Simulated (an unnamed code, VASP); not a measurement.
# HfO2 in two plane-wave programs, part 2 of 2

One calculation is typed for both programs; each brings its own data sets. How far apart do they land? The cell is taken from a series of runs on this material, whose earlier steps may have relaxed, scaled, displaced or heated it; both programs get it as it stands.

VASP 6.6.1 and the unnamed code.

So far: The starting structure; VASP: relaxation of cell and atoms, PBE with D3(BJ).

### Step 3. The unnamed code: relaxation of cell and atoms, PBE with D3(BJ)

Level of this step: the unnamed code beside VASP: Kohn-Sham DFT, plane waves, PBE with D3(BJ) (unnamed code).

The unnamed code runs on its PAW soft_1 files.

The same cell, functional and mesh now go to the unnamed code, which takes its cutoff from its data sets.

The input, input.yaml:

```yaml
crystal:
  lattice:
    - [5.0964957238, 0.0, -0.012573926]
    - [0.0, 5.1776624293, 0.0]
    - [-0.8678646722, 0.0, 5.1996663659]
  atoms:
    - { symbol: Hf, position: [0.2771488586, 0.0429703072, 0.2081735978] }
    - { symbol: Hf, position: [0.7228511414, 0.5429703072, 0.2918264022] }
    - { symbol: Hf, position: [0.7228511414, 0.9570296928, 0.7918264022] }
    - { symbol: Hf, position: [0.2771488586, 0.4570296928, 0.7081735978] }
    - { symbol: O, position: [0.4471557998, 0.7581815319, 0.4799919493] }
    - { symbol: O, position: [0.5528442002, 0.2581815319, 0.0200080507] }
    - { symbol: O, position: [0.5528442002, 0.2418184681, 0.5200080507] }
    - { symbol: O, position: [0.4471557998, 0.7418184681, 0.9799919493] }
    - { symbol: O, position: [0.0711882316, 0.3372717682, 0.3409294324] }
    - { symbol: O, position: [0.9288117684, 0.8372717682, 0.1590705676] }
    - { symbol: O, position: [0.9288117684, 0.6627282318, 0.6590705676] }
    - { symbol: O, position: [0.0711882316, 0.1627282318, 0.8409294324] }
kpoints:
  mp_grid: { grid: [4, 4, 4] }
hamiltonian:
  xc: pbe
  dispersion: d3bj
  pseudopotentials: { kind: paw, paw: { folder: soft_1 } }
scf:
  occupations: { method: fixed }
output:
  forces: true
  stress: true
  eigenvalues: true
relax:
  adjacent_minimum: "off"
  f_tol: 0.001
  max_steps: 60
  cell: { stress_tol: 0.01 }
```

Started as:

```
$ dft run input.yaml --threads 16 --pin off --max-ram 61440MiB --backend cuda --events-out ev --progress --plain --runs-dir out --max-vram 78GiB
```

Numbers of over 12 decimals in the logs are rounded to 6 here.

The log of the run:

```text
Engine: dft, aarch64-unknown-linux-gnu
Pseudopotentials: kind: paw
Pseudopotential: Hf, paw, valence charge 26, recommended cutoff 420 eV (normal), soft_1/Hf.paw
Pseudopotential: O, paw, valence charge 6, recommended cutoff 420 eV (normal), soft_1/O.paw
Functional definition: PBE
  parameter kappa = 0.804
  parameter beta = 0.066725
  exchange = pbe_x(kappa = kappa, mu = beta*pi^2/3)
  correlation = pbe_c(beta = beta)
[...]
Crystal: 12 atoms, lattice volume = 137.152 Å³
Basis set: ecut = 420 eV, 2689 PW (Γ), exchange–correlation on 72×72×72 points (8 copies of the dense FFT grid, shifted against one another)
Bands: 92, of which v1, the nominal top of the filled ones, is band 76 counted from 1 (75 counted from 0)
Symmetry: 4 space group operations
Space group: P21/c (ITA 14), of the structure as read, at distance tolerance 5.2e-5 Å
k-points: 30 of 64
Non-local potential: Hf, projectors of the file, l = 0: 3, l = 1: 2, l = 2: 2, l = 3: 3
Non-local potential: O, projectors of the file, l = 0: 2, l = 1: 2, l = 2: 1
PAW form: soft (Blöchl's): semilocal exchange-correlation on the pseudo side does not see the compensation charge
PAW one-centre angular grid: Hf, 590 points (default); XC on 64 Gauss nodes
PAW one-centre angular grid: O, 110 points (default); XC on 64 Gauss nodes
Initial density: superposition of atomic densities (chi_scale 0.1, normalization cell, long waves kept (reshape's long-wave potential 0.02 eV rms))
Initial wavefunctions: pseudopotential atomic-orbital guess
[...]
Functional: x = pbe(κ = 0.804, μ = 0.219515), c = pbe(β = 0.066725)
SCF iter   1: F=—  HF=-67455.334367 eV  |F-HF|=—  |Δ(HF+E_count)|=         —  Δρ=8.73e-2  dr2=8.59e0  ethr=3.10e-3  ⟨swp⟩=4.2  Hψ=7846  notcnv=0  defer=363
preconditioner: auto → Resta (q_TF=auto, 2.775 Å⁻¹)  ε∞=4.9  [insulator: Δε(μ)=3.237 eV  Ē_g=19.313 eV  n_scr=48 (ndim 8)  ℏωp=38.0 eV  f_vac=0.007  ε∞_Penn≈4.9]
SCF iter   2: F=—  HF=-67453.427473 eV  |F-HF|=—  |Δ(HF+E_count)|=    1.91e0  Δρ=4.25e-2  dr2=2.31e0  ethr=3.10e-3  ⟨swp⟩=2.0  Hψ=5520  notcnv=0  defer=355
[...]
SCF iter  11: F=-67452.734760 eV  HF=-67452.734760 eV  |F-HF|=1.28e-8  |Δ(HF+E_count)|=   3.10e-7  Δρ=4.04e-6  dr2=2.25e-8  ethr=6.58e-11  ⟨swp⟩=11.9  Hψ=14741  notcnv=0
SCF 1 converged in 11 iterations: F = -67452.734760 eV  dr2 = 2.25e-8
  greatest PAW one-centre occupation: 0.999 electrons in one spin orbital (limit 2), on the Hf atom at site 3 (counted from 0), in its partial waves of l = 0
relax step   1: F+E_penalty+E_count = -67452.73476032 eV  Δ(F+E_penalty+E_count) = +0.000e0 eV  max|allowed force component| = 8.425e-2 eV/Å  Δτ_max = 0.0000 Å  P = +4.256 GPa  Ω = 137.152 Å³  (11 SCF iters, dr2 threshold 1.00e-7 eV, accepted)
[... from here on, the SCF cycles and remarks between the steps are left out ...]
relax step   2: F+E_penalty+E_count = -67452.75531198 eV  Δ(F+E_penalty+E_count) = -2.055e-2 eV  max|allowed force component| = 2.072e-2 eV/Å  Δτ_max = 0.0039 Å  P = -0.807 GPa  Ω = 139.980 Å³  energy of the carried Pulay correction = -9.082e-3 eV  (7 SCF iters, dr2 threshold 1.20e-6 eV, accepted)
relax step   3: F+E_penalty+E_count = -67452.75817229 eV  Δ(F+E_penalty+E_count) = -2.860e-3 eV  max|allowed force component| = 1.260e-2 eV/Å  Δτ_max = 0.0023 Å  P = -0.041 GPa  Ω = 139.514 Å³  energy of the carried Pulay correction = -7.599e-3 eV  (5 SCF iters, dr2 threshold 1.20e-6 eV, accepted)
relax step   4: F+E_penalty+E_count = -67452.75838775 eV  Δ(F+E_penalty+E_count) = -2.155e-4 eV  max|allowed force component| = 9.317e-3 eV/Å  Δτ_max = 0.0007 Å  P = +0.035 GPa  Ω = 139.471 Å³  energy of the carried Pulay correction = -7.461e-3 eV  (6 SCF iters, dr2 threshold 3.05e-8 eV, accepted)
relax step   5: F+E_penalty+E_count = -67452.75832195 eV  Δ(F+E_penalty+E_count) = +6.580e-5 eV  max|allowed force component| = 5.934e-3 eV/Å  Δτ_max = 0.0050 Å  P = +0.024 GPa  Ω = 139.510 Å³  energy of the carried Pulay correction = -7.587e-3 eV  (5 SCF iters, dr2 threshold 2.31e-8 eV, accepted)
relax step   6: F+E_penalty+E_count = -67452.75830402 eV  Δ(F+E_penalty+E_count) = +1.794e-5 eV  max|allowed force component| = 8.271e-3 eV/Å  Δτ_max = 0.0008 Å  P = -0.012 GPa  Ω = 139.522 Å³  energy of the carried Pulay correction = -7.623e-3 eV  (6 SCF iters, dr2 threshold 1.17e-8 eV, accepted)
relax step   7: F+E_penalty+E_count = -67452.75832416 eV  Δ(F+E_penalty+E_count) = -2.015e-5 eV  max|allowed force component| = 2.706e-4 eV/Å  Δτ_max = 0.0003 Å  P = -0.000 GPa  Ω = 139.517 Å³  energy of the carried Pulay correction = -7.608e-3 eV  (5 SCF iters, dr2 threshold 4.28e-9 eV, accepted)
relax step   8: F+E_penalty+E_count = -67452.76679348 eV  Δ(F+E_penalty+E_count) = -8.469e-3 eV  max|allowed force component| = 7.883e-4 eV/Å  Δτ_max = 0.0000 Å  P = +0.110 GPa  Ω = 139.517 Å³  stress off target by 1.35e-1 GPa  SCF on the basis re-selected at this cell (its energy is not comparable with the rows above)  (8 SCF iters)
relax step   9: F+E_penalty+E_count = -67452.76656936 eV  Δ(F+E_penalty+E_count) = +2.241e-4 eV  max|allowed force component| = 2.936e-4 eV/Å  Δτ_max = 0.0022 Å  P = +0.003 GPa  Ω = 139.596 Å³  energy of the carried Pulay correction = -2.560e-4 eV  (5 SCF iters, dr2 threshold 4.56e-8 eV, accepted)
relax step  10: F+E_penalty+E_count = -67452.76682385 eV  Δ(F+E_penalty+E_count) = -2.545e-4 eV  max|allowed force component| = 3.255e-4 eV/Å  Δτ_max = 0.0000 Å  P = +0.005 GPa  Ω = 139.596 Å³  stress off target by 8.03e-3 GPa  SCF on the basis re-selected at this cell (its energy is not comparable with the rows above)  (8 SCF iters)
[...]
k-point 1: bands = ["-47.5779", "-47.5641", "-47.5589", "-47.5586", "-16.5896", "-16.5481", "-16.5403", "-16.4265", "-16.3724", "-16.2681", "-16.2671", "-16.2528", "-16.2040", "-16.1853", "-16.1533", "-16.1460", "-4.9900", "-3.8816", "-3.8549", "-3.7329", "-3.3655", "-3.2453", "-3.2140", "-3.0713", "2.5527", "2.5590", "2.5664", "2.5689", "2.5704", "2.5754", "2.5824", "2.5833", "2.5852", "2.5880", "2.5884", "2.5904" [...]
  k-point 2: bands = ["-47.5708", "-47.5708", "-47.5589", "-47.5589", "-16.4989", "-16.4989", "-16.4853", "-16.4853", "-16.3818", "-16.3818", "-16.2323", "-16.2323", "-16.2146", "-16.2146", "-16.1712", "-16.1712", "-4.4219", "-4.4219", "-3.7487", "-3.7487", "-3.3361", "-3.3361", "-3.1901", "-3.1901", "2.5528", "2.5528", "2.5694", "2.5694", "2.5737", "2.5737", "2.5822", "2.5822", "2.5834", "2.5834", "2.5887", "2.5887" [...]
  k-point 29: bands = ["-47.5677", "-47.5677", "-47.5620", "-47.5620", "-16.6065", "-16.6065", "-16.5784", "-16.5784", "-16.2615", "-16.2615", "-16.1999", "-16.1999", "-16.1961", "-16.1961", "-16.1355", "-16.1355", "-4.3510", "-4.3510", "-4.0326", "-4.0326", "-3.1727", "-3.1727", "-3.1302", "-3.1302", "2.5617", "2.5617", "2.5679", "2.5679", "2.5763", "2.5763", "2.5767", "2.5767", "2.5924", "2.5924", "2.5924", "2.5924 [...]
--- Relaxed structure (8 steps of the walk, 8 accepted, 2 SCFs on fresh bases) ---
  F+E_penalty+E_count = -67452.76682385 eV   max|allowed force component| = 3.255e-4 eV/Å   (the final SCF, on the basis selected at the relaxed cell)
  cell:  # Å, volume = 139.5965 Å³
    - [5.126735, 1.0112117216583382e-18, -0.00801983]
    - [1.0469137822114056e-18, 5.202908, 7.943316584618577e-18]
    - [-0.868281, 7.801593314336142e-18, 5.234802]
  atoms:
    - { symbol: Hf, position: [0.276549, 0.042454, 0.208201] }
    - { symbol: Hf, position: [0.723451, 0.542454, 0.291799] }
    - { symbol: Hf, position: [0.723451, 0.957546, 0.791799] }
    - { symbol: Hf, position: [0.276549, 0.457546, 0.708201] }
    - { symbol: O, position: [0.447124, 0.758091, 0.479195] }
    - { symbol: O, position: [0.552876, 0.258091, 0.020805] }
    - { symbol: O, position: [0.552876, 0.241909, 0.520805] }
    - { symbol: O, position: [0.447124, 0.741909, 0.979195] }
    - { symbol: O, position: [0.070758, 0.335853, 0.341845] }
    - { symbol: O, position: [0.929242, 0.835853, 0.158155] }
    - { symbol: O, position: [0.929242, 0.664147, 0.658155] }
    - { symbol: O, position: [0.070758, 0.164147, 0.841845] }
```

Run time: 10 s. Hardware: 1 × NVIDIA GB200 (shared by up to 2 runs) with 16 threads of Arm Neoverse V2, shared host; peak memory 1.1 GiB.

### Step 4. Differences

Known differences besides the potentials themselves: fixed occupations in the unnamed code, narrow Gaussian smearing in VASP; the data sets hold 152 valence electrons in the unnamed code (on its PAW soft_1 files) and 88 in VASP; the cutoff is 420 eV in the unnamed code and 600 eV in VASP; the unnamed code adds a Pulay correction to the stress that steers its cell, VASP none. Total energies have different zeros and are not compared.

Compared:

```tsv
quantity	unnamed code	VASP	difference
volume (Å³)	139.60	137.51	+1.52 %
edge a after relaxation, in the typed setting (Å)	5.127	5.103	+0.47 %
edge b after relaxation, in the typed setting (Å)	5.203	5.180	+0.44 %
edge c after relaxation, in the typed setting (Å)	5.306	5.275	+0.60 %
```

### Step 5. What came out

- difference in volume (relaxation of cell and atoms, PBE with D3(BJ)): 1.5 %

What this shows: The difference in volume is 1.5 % (relaxation of cell and atoms, PBE with D3(BJ)), beyond the 1.2 % picked in this series as the mark of a large difference, as far as the stopping tolerances let one tell. The data sets hold unlike numbers of valence electrons (152 in the unnamed code and 88 in VASP), so part of the differences may come from the potentials. What causes the difference of the relaxation of cell and atoms, PBE with D3(BJ) pair stays open here. 1 further pair of this series is not shown here. Such differences can come from data sets, numerical settings and the points named under the comparisons, not from the functional's error against experiment.

[Lines on the potential files, build, host, timing and source positions are cut from VASP's logs without a mark.]

[Logs are printed without paths, hosts, clocks, repeated set-up lines and the standing remarks that a program may print on its own settings, such as how far it seeks lower states.]

[Hosts, paths, dates, database ids (printed as entryN), source tags and the programs' standing remarks are cut or masked in the printed files.]

[VASP runs that did not converge can be left out without a line of their own.]
